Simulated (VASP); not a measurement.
# ZnSi11N15 (a cell with a defect) in VASP: further runs

ZnSi11N15 (a cell with a defect) is run at these levels: PBE, LDA; tasks: single point.

All numbers are computed with VASP 6.6.1; they aren't measurements. Logs are shortened: lines on timing, memory, paths and dates and some standing lists are left out, and cuts for length are marked.

### Step 1. The cell of the first run

The cell holds a defect, 27 atoms: a = 7.663 Å, b = 7.663 Å, c = 5.852 Å, α = 90.00°, β = 90.00°, γ = 120.00°.

### Step 2. Single point, PBE

File INCAR:

```
PREC = Accurate
ENCUT = 520
EDIFF = 1E-6
ISMEAR = -1
SIGMA = 0.01
LREAL = F
LASPH = T
NELM = 120
ALGO = Normal
ISIF = 2
LWAVE = F
LCHARG = T
GGA = PE
LELF = T
LVHAR = T
NBANDS = 84
NELECT = 132.0
GGA_COMPAT = F
```

File KPOINTS:

```
regular mesh
0
Gamma
  1 1 1
```

File POSCAR:

```
ZnSi11N15
1.0
    7.6633883346      0.0000000000      0.0000000000
   -3.8316941673      6.6366889768      0.0000000000
    0.0000000000      0.0000000000      5.8522779955
Si N Zn
11 15 1
Direct
    0.2281888130      0.8238877924      0.3774347808
    0.3937182287      0.2286531706      0.1273545370
    0.8185104252      0.5897630100      0.1260041849
    0.1776871562      0.4039540140      0.3716304917
    0.5891567275      0.7671885650      0.3739331927
    0.7666454470      0.1768709588      0.1258337153
    0.2278760109      0.8237025648      0.8711403498
    0.8223359754      0.5872160733      0.6250731938
    0.1787150857      0.4047660470      0.8775982893
    0.5893197656      0.7680533321      0.8741078204
    0.7689008748      0.1818174482      0.6244168142
    0.3313939988      0.6656243735      0.3680869291
    0.6594313759      0.3296534835      0.1289532284
    0.9629466259      0.6614294623      0.3726415259
    0.2914610508      0.9648609342      0.1245715214
    0.6772255508      0.7117184325      0.1239735972
    0.3312577193      0.3077427897      0.3646446816
    0.0257531711      0.3328728011      0.1238431418
    0.6984749617      0.0322156175      0.3769593384
    0.3315795756      0.6662175594      0.8751352992
    0.9620898816      0.6607329808      0.8786528910
    0.2932527995      0.9536873927      0.6245943851
    0.6741702809      0.7041968656      0.6246263957
    0.3372273405      0.3134389727      0.8901824997
    0.0304828791      0.3328154934      0.6251133022
    0.6969019877      0.0337407717      0.8735444347
    0.4500612400      0.2508528615      0.6266886763
```

Potentials or basis: VASP PAW PBE potentials, release 64 (Si, N, Zn).

Run with:

```bash
$ cat potpaw_PBE.64/Si/POTCAR potpaw_PBE.64/N/POTCAR potpaw_PBE.64/Zn/POTCAR > POTCAR
$ mpirun -np 1 vasp_gam > vasp.out
```

OUTCAR:

```text
PREC = Accurate
   ENCUT = 520
   EDIFF = 1E-6
   ISMEAR = -1
   LREAL = F
   LASPH = T
   NELM = 120
   ISIF = 2
   GGA = PE
   NELECT = 132.0

 ion  position               nearest neighbor table
   1  0.228  0.824  0.377-  22 1.68  12 1.75  15 1.75  14 1.78   7 2.89   7 2.96   5 3.01   4 3.04
                             8 3.07   2 3.07   3 3.10
   2  0.394  0.229  0.127-  17 1.68  24 1.68  15 1.77  13 1.78  27 2.95  27 2.95   4 2.97   9 2.98
                             3 3.04   1 3.07   6 3.08   7 3.09
   3  0.819  0.590  0.126-  14 1.73  21 1.73  13 1.74  16 1.75   8 2.92   8 2.93   6 2.99   2 3.04
                             5 3.07  10 3.09   1 3.10   7 3.11
   4  0.178  0.404  0.372-  17 1.67  12 1.75  18 1.77  25 1.78   9 2.89   9 2.96   2 2.97   5 2.99
                             1 3.04   6 3.09  11 3.09
   5  0.589  0.767  0.374-  12 1.72  16 1.75  23 1.77  19 1.77  10 2.93  10 2.93   4 2.99   1 3.01
                             3 3.07   6 3.09   8 3.12  11 3.13
   6  0.767  0.177  0.126-  18 1.73  13 1.73  26 1.76  19 1.76  11 2.92  11 2.93   3 2.99   2 3.08
                             4 3.09   5 3.09  10 3.09   9 3.10
   7  0.228  0.824  0.871-  22 1.68  20 1.75  15 1.76  21 1.78   1 2.89   1 2.96  10 3.01   9 3.04
                             8 3.06   2 3.09   3 3.11
   8  0.822  0.587  0.625-  14 1.75  21 1.75  23 1.76  27 2.73   3 2.92  11 2.92   3 2.93   7 3.06
                             1 3.07  10 3.12   5 3.12
   9  0.179  0.405  0.878-  24 1.68  20 1.74  18 1.76  25 1.78   4 2.89   4 2.96  10 2.98   2 2.98
                             7 3.04  11 3.10   6 3.10
  10  0.589  0.768  0.874-  20 1.72  16 1.75  23 1.76  26 1.77   5 2.93   5 2.93   9 2.98   7 3.01
                             3 3.09   6 3.09   8 3.12  11 3.12
  11  0.769  0.182  0.624-  25 1.74  19 1.76  26 1.76  27 2.75   6 2.92   8 2.92   6 2.93   4 3.09
                             9 3.10  10 3.12   5 3.13
  12  0.331  0.666  0.368-   5 1.72   4 1.75   1 1.75
  13  0.659  0.330  0.129-   6 1.73   3 1.74   2 1.78
  14  0.963  0.661  0.373-   3 1.73   8 1.75   1 1.78
  15  0.291  0.965  0.125-   1 1.75   7 1.76   2 1.77
  16  0.677  0.712  0.124-   3 1.75   5 1.75  10 1.75
  17  0.331  0.308  0.365-   4 1.67   2 1.68  27 1.94
  18  0.026  0.333  0.124-   6 1.73   9 1.76   4 1.77
  19  0.698  0.032  0.377-   6 1.76  11 1.76   5 1.77
  20  0.332  0.666  0.875-  10 1.72   9 1.74   7 1.75
  21  0.962  0.661  0.879-   3 1.73   8 1.75   7 1.78
  22  0.293  0.954  0.625-   7 1.68   1 1.68  27 1.97
  23  0.674  0.704  0.625-   8 1.76  10 1.76   5 1.77
  24  0.337  0.313  0.890-   2 1.68   9 1.68  27 1.94
  25  0.030  0.333  0.625-  11 1.74   9 1.78   4 1.78
  26  0.697  0.034  0.874-   6 1.76  11 1.76  10 1.77
  27  0.450  0.251  0.627-  17 1.94  24 1.94  22 1.97   8 2.73  11 2.75   2 2.95   2 2.95

  LATTYP: Found a hexagonal cell.
 ALAT       =     7.6633883346
 C/A-ratio  =     0.7636671587

  Lattice vectors:

 A1 = (   7.6633883346,   0.0000000000,   0.0000000000)
 A2 = (  -3.8316941673,   6.6366889768,   0.0000000000)
 A3 = (   0.0000000000,   0.0000000000,   5.8522779955)

Analysis of symmetry for initial positions (statically):
=====================================================================
 Subroutine PRICEL returns:
 Original cell was already a primitive cell.

 Routine SETGRP: Setting up the symmetry group for a
 hexagonal supercell.

 Subroutine GETGRP returns: Found  1 space group operations
 (whereof  1 operations were pure point group operations)
 out of a pool of 24 trial point group operations.

The static configuration has the point symmetry C_1 .

Analysis of symmetry for dynamics (positions and initial velocities):
=====================================================================
 Subroutine PRICEL returns:
 Original cell was already a primitive cell.

 Routine SETGRP: Setting up the symmetry group for a
 hexagonal supercell.

 Subroutine GETGRP returns: Found  1 space group operations
 (whereof  1 operations were pure point group operations)
 out of a pool of 24 trial point group operations.

The dynamic configuration has the point symmetry C_1 .

 Subroutine INISYM returns: Found  1 space group operations
 (whereof  1 operations are pure point group operations),
 and found     1 'primitive' translations

----------------------------------------------------------------------------------------

                                     Primitive cell

  volume of cell :     297.6441

  direct lattice vectors                    reciprocal lattice vectors
     7.663388335  0.000000000  0.000000000     0.130490581  0.075338772  0.000000000
    -3.831694167  6.636688977  0.000000000     0.000000000  0.150677545  0.000000000
     0.000000000  0.000000000  5.852277995     0.000000000  0.000000000  0.170873633

  length of vectors
     7.663388335  7.663388335  5.852277995     0.150677545  0.150677545  0.170873633

  position of ions in fractional coordinates (direct lattice)
     0.228188813  0.823887792  0.377434781
     0.393718229  0.228653171  0.127354537
     0.818510425  0.589763010  0.126004185
     0.177687156  0.403954014  0.371630492
     0.589156727  0.767188565  0.373933193
     0.766645447  0.176870959  0.125833715
[... 19 lines left out ...]
     0.696901988  0.033740772  0.873544435
     0.450061240  0.250852862  0.626688676

  ion indices of the primitive-cell ions
   primitive index   ion index
                 1           1
                 2           2
                 3           3
                 4           4
                 5           5
                 6           6
[... 19 lines left out ...]
                26          26
                27          27

----------------------------------------------------------------------------------------

 KPOINTS: regular mesh

Automatic generation of k-mesh.
 Grid dimensions read from file:
 generate k-points for:    1    1    1

 Generating k-lattice:

  Cartesian coordinates                     Fractional coordinates (reciprocal lattice)
     0.130490581  0.075338772  0.000000000     1.000000000 -0.000000000  0.000000000
     0.000000000  0.150677545  0.000000000     0.000000000  1.000000000  0.000000000
     0.000000000  0.000000000  0.170873633     0.000000000  0.000000000  1.000000000

  Length of vectors
     0.150677545  0.150677545  0.170873633

  Shift w.r.t. Gamma in fractional coordinates (k-lattice)
     0.000000000  0.000000000  0.000000000

 Subroutine IBZKPT returns following result:
 ===========================================

 Found      1 irreducible k-points:

 Following reciprocal coordinates:
            Coordinates               Weight
  0.000000  0.000000  0.000000      1.000000
   k-points           NKPTS =      1   k-points in BZ     NKDIM =      1   number of bands    NBANDS=     84
   number of dos      NEDOS =    301   number of ions     NIONS =     27
   total plane-waves  NPLWV = 172800
   dimension x,y,z NGX =    60 NGY =   60 NGZ =   48
   dimension x,y,z NGXF=   120 NGYF=  120 NGZF=   96
   ions per type =              11  15   1
   NGX,Y,Z   is equivalent  to a cutoff of  13.02, 13.02, 13.64 a.u.
   NGXF,Y,Z  is equivalent  to a cutoff of  26.03, 26.03, 27.27 a.u.
 SYSTEM =  unknown system
   PREC   = accura    normal or accurate (medium, high low for compatibility)
   ISTART =      0    job   : 0-new  1-cont  2-samecut
   ICHARG =      2    charge: 1-file 2-atom 10-const
   ISPIN  =      1    spin polarized calculation?
   LNONCOLLINEAR =      F non collinear calculations
   LSORBIT =      F    spin-orbit coupling
   LASPH  =      T    aspherical Exc in radial PAW
   ENCUT  =  520.0 eV  38.22 Ry    6.18 a.u.  14.25 14.25 10.88*2*pi/ulx,y,z
   NELM   =    120;   NELMIN=  2; NELMDL= -5     # of ELM steps
   EDIFF  = 0.1E-05   stopping-criterion for ELM
   LREAL  =      F    real-space projection
   EDIFFG = 0.1E-04   stopping-criterion for IOM
   NSW    =      0    number of steps for IOM
   IBRION =     -1    ionic relax: 0-MD 1-quasi-New 2-CG
   NFREE  =      0    steps in history (QN), initial steepest desc. (CG)
   ISIF   =      2    stress and relaxation
   ISYM   =      2    0-nonsym 1-usesym 2-fastsym
   POTIM  = 0.5000    time-step for ionic-motion
   TEBEG  =    0.0;   TEEND  =   0.0 temperature during run
   PSTRESS=    0.0 pullay stress
   NELECT =     132.0000    total number of electrons
   NUPDOWN=      -1.0000    fix difference up-down
   EMIN   =  10.00;   EMAX   =-10.00  energy-range for DOS
   EFERMI =   0.00;   METHOD = LEGACY
   ISMEAR =    -1;   SIGMA  =   0.01  broadening in eV -4-tet -1-fermi 0-gaus
   EFERMI_NEDOS =   21; number of points for ismear=-14 and -15
   IALGO  =     38    algorithm
   IMIX   =      4    mixing-type and parameters
     AMIX     =   0.40;   BMIX     =  1.00
     AMIX_MAG =   1.60;   BMIX_MAG =  1.00
  volume/ion in A,a.u.               =      11.02        74.39
  Fermi-wavevector in a.u.,A,eV,Ry     =   1.248438  2.359206 21.206013  1.558598
  Thomas-Fermi vector in A             =   2.382525
   LORBIT       =      0    0 simple, 1 ext, 2 COOP (PROOUT), +10 PAW based schemes
   GGA     = PE    functional components
   LHFCALC =     F    Hartree Fock is set to
   AEXX    =    0.0000 exact exchange contribution
   IVDW    =     0    specifies the selected vdW correction
   LEPSILON=     F    determine dielectric tensor
   LRPA    =     F    only Hartree local field effects (RPA)
 non-spin polarized calculation
  energy-cutoff  :      520.00
  volume of cell :      297.64
 maximum number of plane-waves:      3980
 NGX is ok and might be reduce to    60
   NGX = 29   NGY = 29   NGZ = 21

 number of electron     132.0000006 magnetization

 Free energy of the ion-electron system (eV)
  ---------------------------------------------------
  ext. energy  EPLUGINS =         0.00000000
  ---------------------------------------------------
  free energy    TOTEN  =      -199.54432016 eV

  energy without entropy =     -199.54432016  energy(sigma->0) =     -199.54432016

 E-fermi :   6.3574     XC(G=0): -10.6633

 val. band max:        6.1042609008   @ k =   0.0000   0.0000   0.0000
 cond. band min:       8.6929521020   @ k =   0.0000   0.0000   0.0000
 fundamental gap:      2.5886912011
 Fermi energy:         6.3574048596

 k-point     1 :       0.0000    0.0000    0.0000
  band No.  band energies     occupation
      1     -11.9382      2.00000
      2     -10.6733      2.00000
      3     -10.3903      2.00000
      4     -10.0232      2.00000
      5      -9.7145      2.00000
      6      -9.6821      2.00000
[... 70 lines left out ...]
     77      11.6746      0.00000
     78      12.1850      0.00000
 [bands above 78 left out]

------------------------ aborting loop because EDIFF is reached ----------------------------------------

  FORCE on cell =-STRESS in cart. coord.  units (eV):
  Direction    XX          YY          ZZ          XY          YZ          ZX
  --------------------------------------------------------------------------------------
  -------------------------------------------------------------------------------------
  Total        5.5607738      5.5559159     28.0782819     -2.3380061     -0.0813560     -0.0123330
  in kB       29.9328839     29.9067346    151.1415478    -12.5851666     -0.4379282     -0.0663869
  external PRESSURE =      70.3270554 kB  Pullay stress =       0.0000000 kB

 VOLUME and BASIS-vectors are now :
 -----------------------------------------------------------------------------
  energy-cutoff  :      520.00
  volume of cell :      297.64
      direct lattice vectors                 reciprocal lattice vectors
     7.663388335  0.000000000  0.000000000     0.130490581  0.075338772  0.000000000
    -3.831694167  6.636688977  0.000000000     0.000000000  0.150677545  0.000000000
     0.000000000  0.000000000  5.852277995     0.000000000  0.000000000  0.170873633

 POSITION                                       TOTAL-FORCE (eV/Angst)
 -----------------------------------------------------------------------------------
     -1.40819      5.46789      2.20885         0.090302      0.436307      0.164778
      2.14109      1.51750      0.74531        -0.342088      0.053096     -0.081302
      4.01277      3.91407      0.73741         0.093139      0.334795     -0.086190
     -0.18614      2.68092      2.17488        -0.382391     -0.158881     -0.013588
      1.57530      5.09159      2.18836         0.412834     -0.241325      0.017126
      5.19739      1.17384      0.73641         0.378644     -0.231554     -0.099376
[... 19 lines left out ...]
      5.21135      0.22393      5.11222         0.075421      0.574278     -0.352358
      2.48780      1.66483      3.66756         0.296687     -0.034589      0.022984
 -----------------------------------------------------------------------------------
    total drift:                               -0.000075     -0.000505     -0.000015

  FREE ENERGIE OF THE ION-ELECTRON SYSTEM (eV)
  ---------------------------------------------------
  free  energy   TOTEN  =      -199.5443201579 eV

  energy  without entropy=     -199.5443201579  energy(sigma->0) =     -199.54432016
```

Run time: 1.9 min. Hardware: 1 thread of Intel Xeon (Emerald Rapids), shared host; peak memory 0.37 GiB.

Results:

```
Free energy   : -199.5443 eV
Largest force : 0.924 eV/Å
```

Forces on the atoms (eV/Å):
```
Si   0.090  0.436  0.165
Si  -0.342  0.053 -0.081
Si   0.093  0.335 -0.086
Si  -0.382 -0.159 -0.014
Si   0.413 -0.241  0.017
Si   0.379 -0.232 -0.099
Si   0.059  0.441 -0.075
Si   0.207  0.100  0.088
Si  -0.283 -0.194  0.019
Si   0.395 -0.245  0.043
Si   0.015 -0.227  0.128
N   -0.077  0.072  0.109
N    0.070 -0.029 -0.034
N   -0.464 -0.263  0.715
N   -0.036 -0.547 -0.024
N   -0.412  0.339  0.075
N    0.137 -0.107  0.016
N    0.344  0.043  0.101
N    0.003  0.720  0.288
N   -0.075  0.065  0.096
N   -0.398 -0.222 -0.804
N   -0.140 -0.763 -0.045
N   -0.241  0.240 -0.070
N   -0.007 -0.110 -0.147
N    0.278 -0.045 -0.051
N    0.075  0.574 -0.352
Zn   0.297 -0.035  0.023
```

Levels at points of the mesh, in eV from the Fermi level:
| k point | band 64 | band 65 | band 66 | band 67 | band 68 | band 69 |
| --- | --- | --- | --- | --- | --- | --- |
| (0.00, 0.00, 0.00) | -0.63 | -0.47 | -0.25 | 2.34 | 3.59 | 3.86 |

Caveat: the k points lie up to 1.07 Å⁻¹ apart, too coarse for converged energies, forces and pressures; the cell carries a net charge on a neutralising background, which shifts energy and pressure; the cell is charged against a uniform background, so pressure and absolute levels hang on convention.

### Step 3. Single point, LDA

Changes to INCAR since step 2:

```diff
@@ -11,8 +11,5 @@
 LWAVE = F
-LCHARG = T
-GGA = PE
-LELF = T
-LVHAR = T
+LCHARG = F
+NELECT = 132.0
 NBANDS = 84
-NELECT = 132.0
 GGA_COMPAT = F
```

File KPOINTS:

```
Automatic mesh
0
Gamma
  1 1 1
  0.25 0.25 0.25
```

POSCAR is that of step 2.

Potentials or basis: VASP PAW LDA potentials, release 64 (Si, N, Zn).

Run with:

```bash
$ cat potpaw_LDA.64/Si/POTCAR potpaw_LDA.64/N/POTCAR potpaw_LDA.64/Zn/POTCAR > POTCAR
$ mpirun -np 1 vasp_std > vasp.out
```

It took 8.5 min on 1 thread of Intel Xeon 8481C, shared host; peak memory 0.38 GiB.

It converged, with:

- Free energy: -226.3310 eV
- Largest force: 0.354 eV/Å

Forces on the atoms (eV/Å):
```
Si   0.071 -0.059 -0.022
Si  -0.018  0.140 -0.067
Si  -0.084 -0.034 -0.062
Si  -0.014  0.066  0.020
Si   0.051  0.000  0.071
Si   0.059  0.037 -0.073
Si   0.036 -0.055  0.103
Si   0.027  0.182  0.071
Si   0.094  0.021 -0.030
Si   0.037  0.007 -0.013
Si   0.227 -0.119  0.110
N   -0.064  0.008  0.098
N    0.082  0.071 -0.044
N   -0.012 -0.043  0.209
N    0.029 -0.123 -0.009
N   -0.053 -0.079  0.066
N    0.197  0.050 -0.191
N   -0.065 -0.089  0.102
N   -0.087  0.131 -0.219
N   -0.063 -0.007  0.091
N    0.056 -0.008 -0.304
N    0.044  0.128 -0.038
N   -0.178 -0.003 -0.059
N   -0.006 -0.044  0.061
N   -0.070  0.000 -0.034
N    0.021 -0.025  0.151
Zn  -0.319 -0.153  0.013
```

Levels at points of the mesh, in eV from the Fermi level:
```tsv
k point	band 64	band 65	band 66	band 67	band 68	band 69
(0.25, 0.25, 0.25)	-0.79	-0.62	-0.31	2.31	3.64	4.09
```

Caveat: the cell carries a net charge on a neutralising background, which shifts energy and pressure; the cell is charged against a uniform background, so pressure and absolute levels hang on convention.

(Continued in part 2 of 2.)
